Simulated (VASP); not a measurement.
# La7Si16 (a cell with a defect) in VASP: single point with PBEsol

Aim: the single point of La7Si16 (a cell with a defect) with PBEsol.

Everything below comes from runs of VASP 6.6.1. Logs are shortened: lines on timing, memory, paths and dates and some standing lists are left out, and cuts for length are marked.

**1. The cell of the first run**

The cell holds a defect, 23 atoms: a = 8.637 Å, b = 8.637 Å, c = 7.577 Å, α = 73.44°, β = 73.44°, γ = 90.00°.

**2. Single point, PBEsol**

The input, INCAR:

```
SYSTEM = La7Si16
ALGO     = Normal         ! electronic algorithm
EDIFF    = 1E-6           ! SCF threshold, eV
ENCUT    = 520            ! plane-wave cutoff, eV
GGA      = PS             ! functional
ISIF     = 2              ! what is computed and relaxed
ISMEAR   = 0              ! smearing method
LASPH    = .TRUE.         ! aspherical terms in the spheres
LCHARG   = .FALSE.        ! write CHGCAR
LREAL    = Auto         
LWAVE    = .FALSE.        ! write WAVECAR
NBANDS   = 88             ! bands
NELM     = 60             ! most SCF steps
PREC     = Accurate       ! precision mode
SIGMA    = 0.1            ! smearing width, eV
```

The input, KPOINTS:

```
k-points
0
G
  2 2 2
  0 0 0
```

The input, POSCAR:

```
La7Si16
1.0
    0.0000000000      8.6365240000      0.0000000000
    8.6365240000      0.0000000000      0.0000000000
    2.1591310000      2.1591310000     -6.9348390000
Si La
16 7
Direct
    0.2150015492      0.2072983343      0.1753302420
    0.0747731125      0.3789390014      0.6621947532
    0.1670845949      0.4169048930      0.3346850590
    0.2996147709      0.3340413527      0.8431803536
    0.2090536536      0.7082702366      0.1640711486
    0.0765013753      0.7911393477      0.6555197604
    0.1611298099      0.9179092735      0.3233789566
    0.3013976124      0.7463237193      0.8365515047
    0.7003143587      0.2087402022      0.1710962576
    0.5795000065      0.3270262103      0.6756603866
    0.6627929122      0.4154909884      0.3357504046
    0.7947200706      0.2864598029      0.8324062029
    0.7133398372      0.7097159255      0.1629675902
    0.5814524125      0.8387487507      0.6663084752
    0.6758238022      0.9164738600      0.3276200068
    0.7966559878      0.7981821805      0.8230581849
    0.1880293692      0.0626041402     -0.2506689773
   -0.0037743049      0.4935577236      0.0128416824
    0.3799186370      0.6316764043      0.4858962119
    0.5053033337     -0.0024311437      0.0077978739
    0.8708274659      0.1276394658      0.4909168043
    0.5050117477      0.4968522150      0.0113526788
    0.8711179650      0.6283518938      0.4873681999
```

Potentials or basis: VASP PAW PBE potentials, release 64 (Si, La).

The run is started by

```bash
> cat potpaw_PBE.64/Si/POTCAR potpaw_PBE.64/La/POTCAR > POTCAR
> mpirun -np 1 vasp_std > vasp.out
```

OUTCAR:

```text
SYSTEM = La7Si16
   EDIFF = 1E-6
   ENCUT = 520
   GGA = PS
   ISIF = 2
   ISMEAR = 0
   LASPH = .TRUE.
   LREAL = Auto
   NELM = 60
   PREC = Accurate

 ion  position               nearest neighbor table
   1  0.215  0.207  0.175-   4 2.33   7 2.41   3 2.42  21 3.17  22 3.24  20 3.27  18 3.28
   2  0.075  0.379  0.662-   3 2.30  12 2.41   4 2.65  17 2.86  18 3.00  23 3.03  19 3.13
   3  0.167  0.417  0.335-   2 2.30   1 2.42   5 2.45  18 3.11  22 3.16  19 3.25  23 3.28  21 3.28

   4  0.300  0.334  0.843-   1 2.33  10 2.40   2 2.65  17 2.88  22 3.01  19 3.06  18 3.08
   5  0.209  0.708  0.164-   8 2.30   7 2.42   3 2.45  19 3.11  23 3.16  18 3.25  22 3.27  20 3.28

   6  0.077  0.791  0.656-   7 2.33  16 2.40   8 2.65  17 2.88  23 3.01  18 3.06  19 3.08
   7  0.161  0.918  0.323-   6 2.33   1 2.41   5 2.42  20 3.17  23 3.24  21 3.27  19 3.28
   8  0.301  0.746  0.837-   5 2.30  14 2.41   6 2.65  17 2.86  19 3.00  22 3.03  18 3.13
   9  0.700  0.209  0.171-  12 2.35  11 2.43  15 2.44  21 3.10  22 3.15  20 3.19  18 3.25
  10  0.580  0.327  0.676-  11 2.36   4 2.40  12 2.45  20 3.14  22 3.20  21 3.26  23 3.31  19 3.35

  11  0.663  0.415  0.336-  10 2.36   9 2.43  13 2.48  22 3.05  18 3.13  23 3.21  21 3.21  19 3.22

  12  0.795  0.286  0.832-   9 2.35   2 2.41  10 2.45  21 3.17  20 3.23  23 3.26  18 3.29  22 3.30

  13  0.713  0.710  0.163-  16 2.36  15 2.43  11 2.48  23 3.05  19 3.13  22 3.21  20 3.21  18 3.22

  14  0.581  0.839  0.666-  15 2.35   8 2.41  16 2.45  20 3.17  21 3.23  22 3.26  19 3.29  23 3.30

  15  0.676  0.916  0.328-  14 2.35  13 2.43   9 2.44  20 3.10  23 3.15  21 3.19  19 3.25
  16  0.797  0.798  0.823-  13 2.36   6 2.40  14 2.45  21 3.14  23 3.20  20 3.26  22 3.31  18 3.35

  17  0.188  0.063  0.749-   2 2.86   8 2.86   6 2.88   4 2.88
  18  0.996  0.494  0.013-   2 3.00   6 3.06   4 3.08   3 3.11  11 3.13   8 3.13  13 3.22   5 3.25
                             9 3.25   1 3.28  12 3.29  16 3.35
  19  0.380  0.632  0.486-   8 3.00   4 3.06   6 3.08   5 3.11  13 3.13   2 3.13  11 3.22   3 3.25
                            15 3.25   7 3.28  14 3.29  10 3.35
  20  0.505  0.998  0.008-  15 3.10  10 3.14   7 3.17  14 3.17   9 3.19  13 3.21  12 3.23  16 3.26
                             1 3.27   5 3.28
  21  0.871  0.128  0.491-   9 3.10  16 3.14   1 3.17  12 3.17  15 3.19  11 3.21  14 3.23  10 3.26
                             7 3.27   3 3.28
  22  0.505  0.497  0.011-   4 3.01   8 3.03  11 3.05   9 3.15   3 3.16  10 3.20  13 3.21   1 3.24
                            14 3.26   5 3.27  12 3.30  16 3.31
  23  0.871  0.628  0.487-   6 3.01   2 3.03  13 3.05  15 3.15   5 3.16  16 3.20  11 3.21   7 3.24
                            12 3.26   3 3.28  14 3.30  10 3.31

  LATTYP: Found a base centered monoclinic cell.
 ALAT       =    12.2138893726
 B/A-ratio  =     1.0000000000
 C/A-ratio  =     0.6203850082
 COS(beta)  =    -0.4029755663

  Lattice vectors:

 A1 = (   0.0000000000,  -8.6365240000,   0.0000000000)
 A2 = (  -8.6365240000,   0.0000000000,   0.0000000000)
 A3 = (   2.1591310000,   2.1591310000,  -6.9348390000)

Analysis of symmetry for initial positions (statically):
=====================================================================
 Subroutine PRICEL returns:
 Original cell was already a primitive cell.

 Routine SETGRP: Setting up the symmetry group for a
 base centered monoclinic supercell.

 Subroutine GETGRP returns: Found  1 space group operations
 (whereof  1 operations were pure point group operations)
 out of a pool of  4 trial point group operations.

The static configuration has the point symmetry C_1 .

Analysis of symmetry for dynamics (positions and initial velocities):
=====================================================================
 Subroutine PRICEL returns:
 Original cell was already a primitive cell.

 Routine SETGRP: Setting up the symmetry group for a
 base centered monoclinic supercell.

 Subroutine GETGRP returns: Found  1 space group operations
 (whereof  1 operations were pure point group operations)
 out of a pool of  4 trial point group operations.

The dynamic configuration has the point symmetry C_1 .

 Subroutine INISYM returns: Found  1 space group operations
 (whereof  1 operations are pure point group operations),
 and found     1 'primitive' translations

----------------------------------------------------------------------------------------

                                     Primitive cell

  volume of cell :     517.2665

  direct lattice vectors                    reciprocal lattice vectors
     0.000000000  8.636524000  0.000000000     0.000000000  0.115787324  0.036049864
     8.636524000  0.000000000  0.000000000     0.115787324  0.000000000  0.036049864
     2.159131000  2.159131000 -6.934839000     0.000000000  0.000000000 -0.144199454

  length of vectors
     8.636524000  8.636524000  7.577313858     0.121269522  0.121269522  0.144199454

  position of ions in fractional coordinates (direct lattice)
     0.215001549  0.207298334  0.175330242
     0.074773112  0.378939001  0.662194753
     0.167084595  0.416904893  0.334685059
     0.299614771  0.334041353  0.843180354
     0.209053654  0.708270237  0.164071149
     0.076501375  0.791139348  0.655519760
[... 15 lines left out ...]
     0.505011748  0.496852215  0.011352679
     0.871117965  0.628351894  0.487368200

  ion indices of the primitive-cell ions
   primitive index   ion index
                 1           1
                 2           2
                 3           3
                 4           4
                 5           5
                 6           6
[... 15 lines left out ...]
                22          22
                23          23

----------------------------------------------------------------------------------------

 KPOINTS: k-points

Automatic generation of k-mesh.
 Grid dimensions read from file:
 generate k-points for:    2    2    2

 Generating k-lattice:

  Cartesian coordinates                     Fractional coordinates (reciprocal lattice)
     0.000000000  0.057893662  0.018024932     0.500000000  0.000000000  0.000000000
     0.057893662  0.000000000  0.018024932     0.000000000  0.500000000  0.000000000
     0.000000000  0.000000000 -0.072099727     0.000000000  0.000000000  0.500000000

  Length of vectors
     0.060634761  0.060634761  0.072099727

  Shift w.r.t. Gamma in fractional coordinates (k-lattice)
     0.000000000  0.000000000  0.000000000

 Subroutine IBZKPT returns following result:
 ===========================================

 Found      8 irreducible k-points:

 Following reciprocal coordinates:
            Coordinates               Weight
  0.000000  0.000000  0.000000      1.000000
  0.500000  0.000000  0.000000      1.000000
  0.000000  0.500000  0.000000      1.000000
  0.500000  0.500000  0.000000      1.000000
  0.000000  0.000000  0.500000      1.000000
  0.500000  0.000000  0.500000      1.000000
  0.000000  0.500000  0.500000      1.000000
  0.500000  0.500000  0.500000      1.000000
   k-points           NKPTS =      8   k-points in BZ     NKDIM =      8   number of bands    NBANDS=     88
   number of dos      NEDOS =    301   number of ions     NIONS =     23
   total plane-waves  NPLWV = 229376
   dimension x,y,z NGX =    64 NGY =   64 NGZ =   56
   dimension x,y,z NGXF=   128 NGYF=  128 NGZF=  112
   ions per type =              16   7
   NGX,Y,Z   is equivalent  to a cutoff of  12.32, 12.32, 12.29 a.u.
   NGXF,Y,Z  is equivalent  to a cutoff of  24.64, 24.64, 24.57 a.u.
 SYSTEM =  La7Si16
   PREC   = accura    normal or accurate (medium, high low for compatibility)
   ISTART =      0    job   : 0-new  1-cont  2-samecut
   ICHARG =      2    charge: 1-file 2-atom 10-const
   ISPIN  =      1    spin polarized calculation?
   LNONCOLLINEAR =      F non collinear calculations
   LSORBIT =      F    spin-orbit coupling
   LASPH  =      T    aspherical Exc in radial PAW
   ENCUT  =  520.0 eV  38.22 Ry    6.18 a.u.  16.06 16.06 14.09*2*pi/ulx,y,z
   NELM   =     60;   NELMIN=  2; NELMDL= -5     # of ELM steps
   EDIFF  = 0.1E-05   stopping-criterion for ELM
   LREAL  =      T    real-space projection
   EDIFFG = 0.1E-04   stopping-criterion for IOM
   NSW    =      0    number of steps for IOM
[... 5 lines left out ...]
   TEBEG  =    0.0;   TEEND  =   0.0 temperature during run
   PSTRESS=    0.0 pullay stress
   NELECT =     141.0000    total number of electrons
   NUPDOWN=      -1.0000    fix difference up-down
   EMIN   =  10.00;   EMAX   =-10.00  energy-range for DOS
   EFERMI =   0.00;   METHOD = LEGACY
   ISMEAR =     0;   SIGMA  =   0.10  broadening in eV -4-tet -1-fermi 0-gaus
   EFERMI_NEDOS =   21; number of points for ismear=-14 and -15
   IALGO  =     38    algorithm
   IMIX   =      4    mixing-type and parameters
     AMIX     =   0.40;   BMIX     =  1.00
     AMIX_MAG =   1.60;   BMIX_MAG =  1.00
  volume/ion in A,a.u.               =      22.49       151.77
  Fermi-wavevector in a.u.,A,eV,Ry     =   1.061475  2.005897 15.330080  1.126729
  Thomas-Fermi vector in A             =   2.196892
   LORBIT       =      0    0 simple, 1 ext, 2 COOP (PROOUT), +10 PAW based schemes
   GGA     = PS    functional components
   LHFCALC =     F    Hartree Fock is set to
   AEXX    =    0.0000 exact exchange contribution
   IVDW    =     0    specifies the selected vdW correction
   LEPSILON=     F    determine dielectric tensor
   LRPA    =     F    only Hartree local field effects (RPA)
 non-spin polarized calculation
 Gauss-broadening in eV      SIGMA  =   0.10
  energy-cutoff  :      520.00
  volume of cell :      517.27
 maximum number of plane-waves:     13970
   NGX = 33   NGY = 33   NGZ = 29

 number of electron     140.9999998 magnetization

 Free energy of the ion-electron system (eV)
  ---------------------------------------------------
  ext. energy  EPLUGINS =         0.00000000
  ---------------------------------------------------
  free energy    TOTEN  =      -139.64100292 eV

  energy without entropy =     -139.57731876  energy(sigma->0) =     -139.60916084

 E-fermi :   8.0035     XC(G=0): -10.1028

 val. band max:        7.9764170611   @ k =   0.5000   0.5000   0.0000
 cond. band min:       8.0168687293   @ k =   0.0000   0.5000   0.0000
 fundamental gap:      0.0404516681
 Fermi energy:         8.0035328553

 k-point     1 :       0.0000    0.0000    0.0000
  band No.  band energies     occupation
      1     -24.9398      2.00000
      2     -24.4567      2.00000
      3     -24.4453      2.00000
      4     -24.3597      2.00000
      5     -24.3425      2.00000
      6     -24.2914      2.00000
[... 74 lines left out ...]
     81       9.2816      0.00000
     82       9.3887      0.00000

 k-point     2 :       0.5000    0.0000    0.0000
  band No.  band energies     occupation
      1     -24.9398      2.00000
      2     -24.4577      2.00000
      3     -24.4445      2.00000
      4     -24.3541      2.00000
      5     -24.3468      2.00000
      6     -24.2944      2.00000
[... 74 lines left out ...]
     81       9.1821      0.00000
     82       9.1880      0.00000
[... 423 lines left out ...]
     81       9.3859      0.00000
     82       9.4648      0.00000

 k-point     8 :       0.5000    0.5000    0.5000
  band No.  band energies     occupation
      1     -24.9397      2.00000
      2     -24.4571      2.00000
      3     -24.4440      2.00000
      4     -24.3527      2.00000
      5     -24.3425      2.00000
      6     -24.2990      2.00000
[... 74 lines left out ...]
     81       9.3031      0.00000
     82       9.3376      0.00000
 [bands above 82 left out]

------------------------ aborting loop because EDIFF is reached ----------------------------------------

  FORCE on cell =-STRESS in cart. coord.  units (eV):
  Direction    XX          YY          ZZ          XY          YZ          ZX
  --------------------------------------------------------------------------------------
  -------------------------------------------------------------------------------------
  Total        0.1965031     -3.9102344     -3.2131601      0.5640678     -3.9219414     -1.0572608
  in kB        0.6086473    -12.1115303     -9.9524176      1.7471393    -12.1477915     -3.2747515
  external PRESSURE =      -7.1517669 kB  Pullay stress =       0.0000000 kB

 VOLUME and BASIS-vectors are now :
 -----------------------------------------------------------------------------
  energy-cutoff  :      520.00
  volume of cell :      517.27
      direct lattice vectors                 reciprocal lattice vectors
     0.000000000  8.636524000  0.000000000     0.000000000  0.115787324  0.036049864
     8.636524000  0.000000000  0.000000000     0.115787324  0.000000000  0.036049864
     2.159131000  2.159131000 -6.934839000     0.000000000  0.000000000 -0.144199454

 POSITION                                       TOTAL-FORCE (eV/Angst)
 -----------------------------------------------------------------------------------
      2.16890      2.23543     -1.21589        -0.009624      0.004508     -0.010396
      4.70248      2.07555     -4.59221         0.005925      0.000491     -0.026073
      4.32324      2.16566     -2.32099        -0.037254      0.006885     -0.007883
      4.70549      4.40817     -5.84732        -0.006608     -0.006473      0.027196
      6.47124      2.15975     -1.13781         0.037494     -0.007023      0.007116
      8.24805      2.07606     -4.54592         0.005903      0.007377     -0.028212
[... 15 lines left out ...]
      4.31559      4.38606     -0.07873        -0.003763     -0.009159     -0.010373
      6.47907      8.57572     -3.37982         0.004102      0.008989      0.010588
 -----------------------------------------------------------------------------------
    total drift:                               -0.002765     -0.001487     -0.004846

  FREE ENERGIE OF THE ION-ELECTRON SYSTEM (eV)
  ---------------------------------------------------
  free  energy   TOTEN  =      -139.6410029164 eV

  energy  without entropy=     -139.5773187586  energy(sigma->0) =     -139.60916084
```

It took 13 min on 1 thread of Intel Xeon 6975P-C (Granite Rapids), shared host; peak memory 0.65 GiB.

Results:

```
Free energy            : -139.6410 eV
Pressure               : -0.7 GPa
Largest force          : 0.039 eV/Å
Band gap on the k mesh : zero (an odd number of electrons rules out a gap without spin polarisation)
```

Forces on the atoms (eV/Å):
```
Si  -0.010  0.005 -0.010
Si   0.006  0.000 -0.026
Si  -0.037  0.007 -0.008
Si  -0.007 -0.006  0.027
Si   0.037 -0.007  0.007
Si   0.006  0.007 -0.028
Si   0.009 -0.004  0.011
Si  -0.005  0.000  0.024
Si  -0.006 -0.010 -0.010
Si  -0.001 -0.021 -0.005
Si  -0.010  0.014 -0.006
Si  -0.018  0.029  0.009
Si   0.010 -0.015  0.006
Si   0.017 -0.028 -0.007
Si   0.006  0.011  0.011
Si   0.000  0.020  0.005
La   0.000  0.000  0.000
La   0.010 -0.002  0.008
La  -0.009  0.002 -0.007
La   0.000  0.002  0.007
La   0.000 -0.002 -0.006
La  -0.004 -0.009 -0.010
La   0.004  0.009  0.011
```

Caveat: the k points lie up to 0.45 Å⁻¹ apart, too coarse for converged energies and pressures of a metal; the PAW data sets were made with another functional, which shifts forces and pressure a little; spin-orbit coupling is left out, which moves the levels of the heavy elements; an odd number of electrons without spin polarisation forces a metal; a magnetic or distorted state may lie lower.

The gap in the log of VASP goes by the Fermi energy; the results here count the filled bands.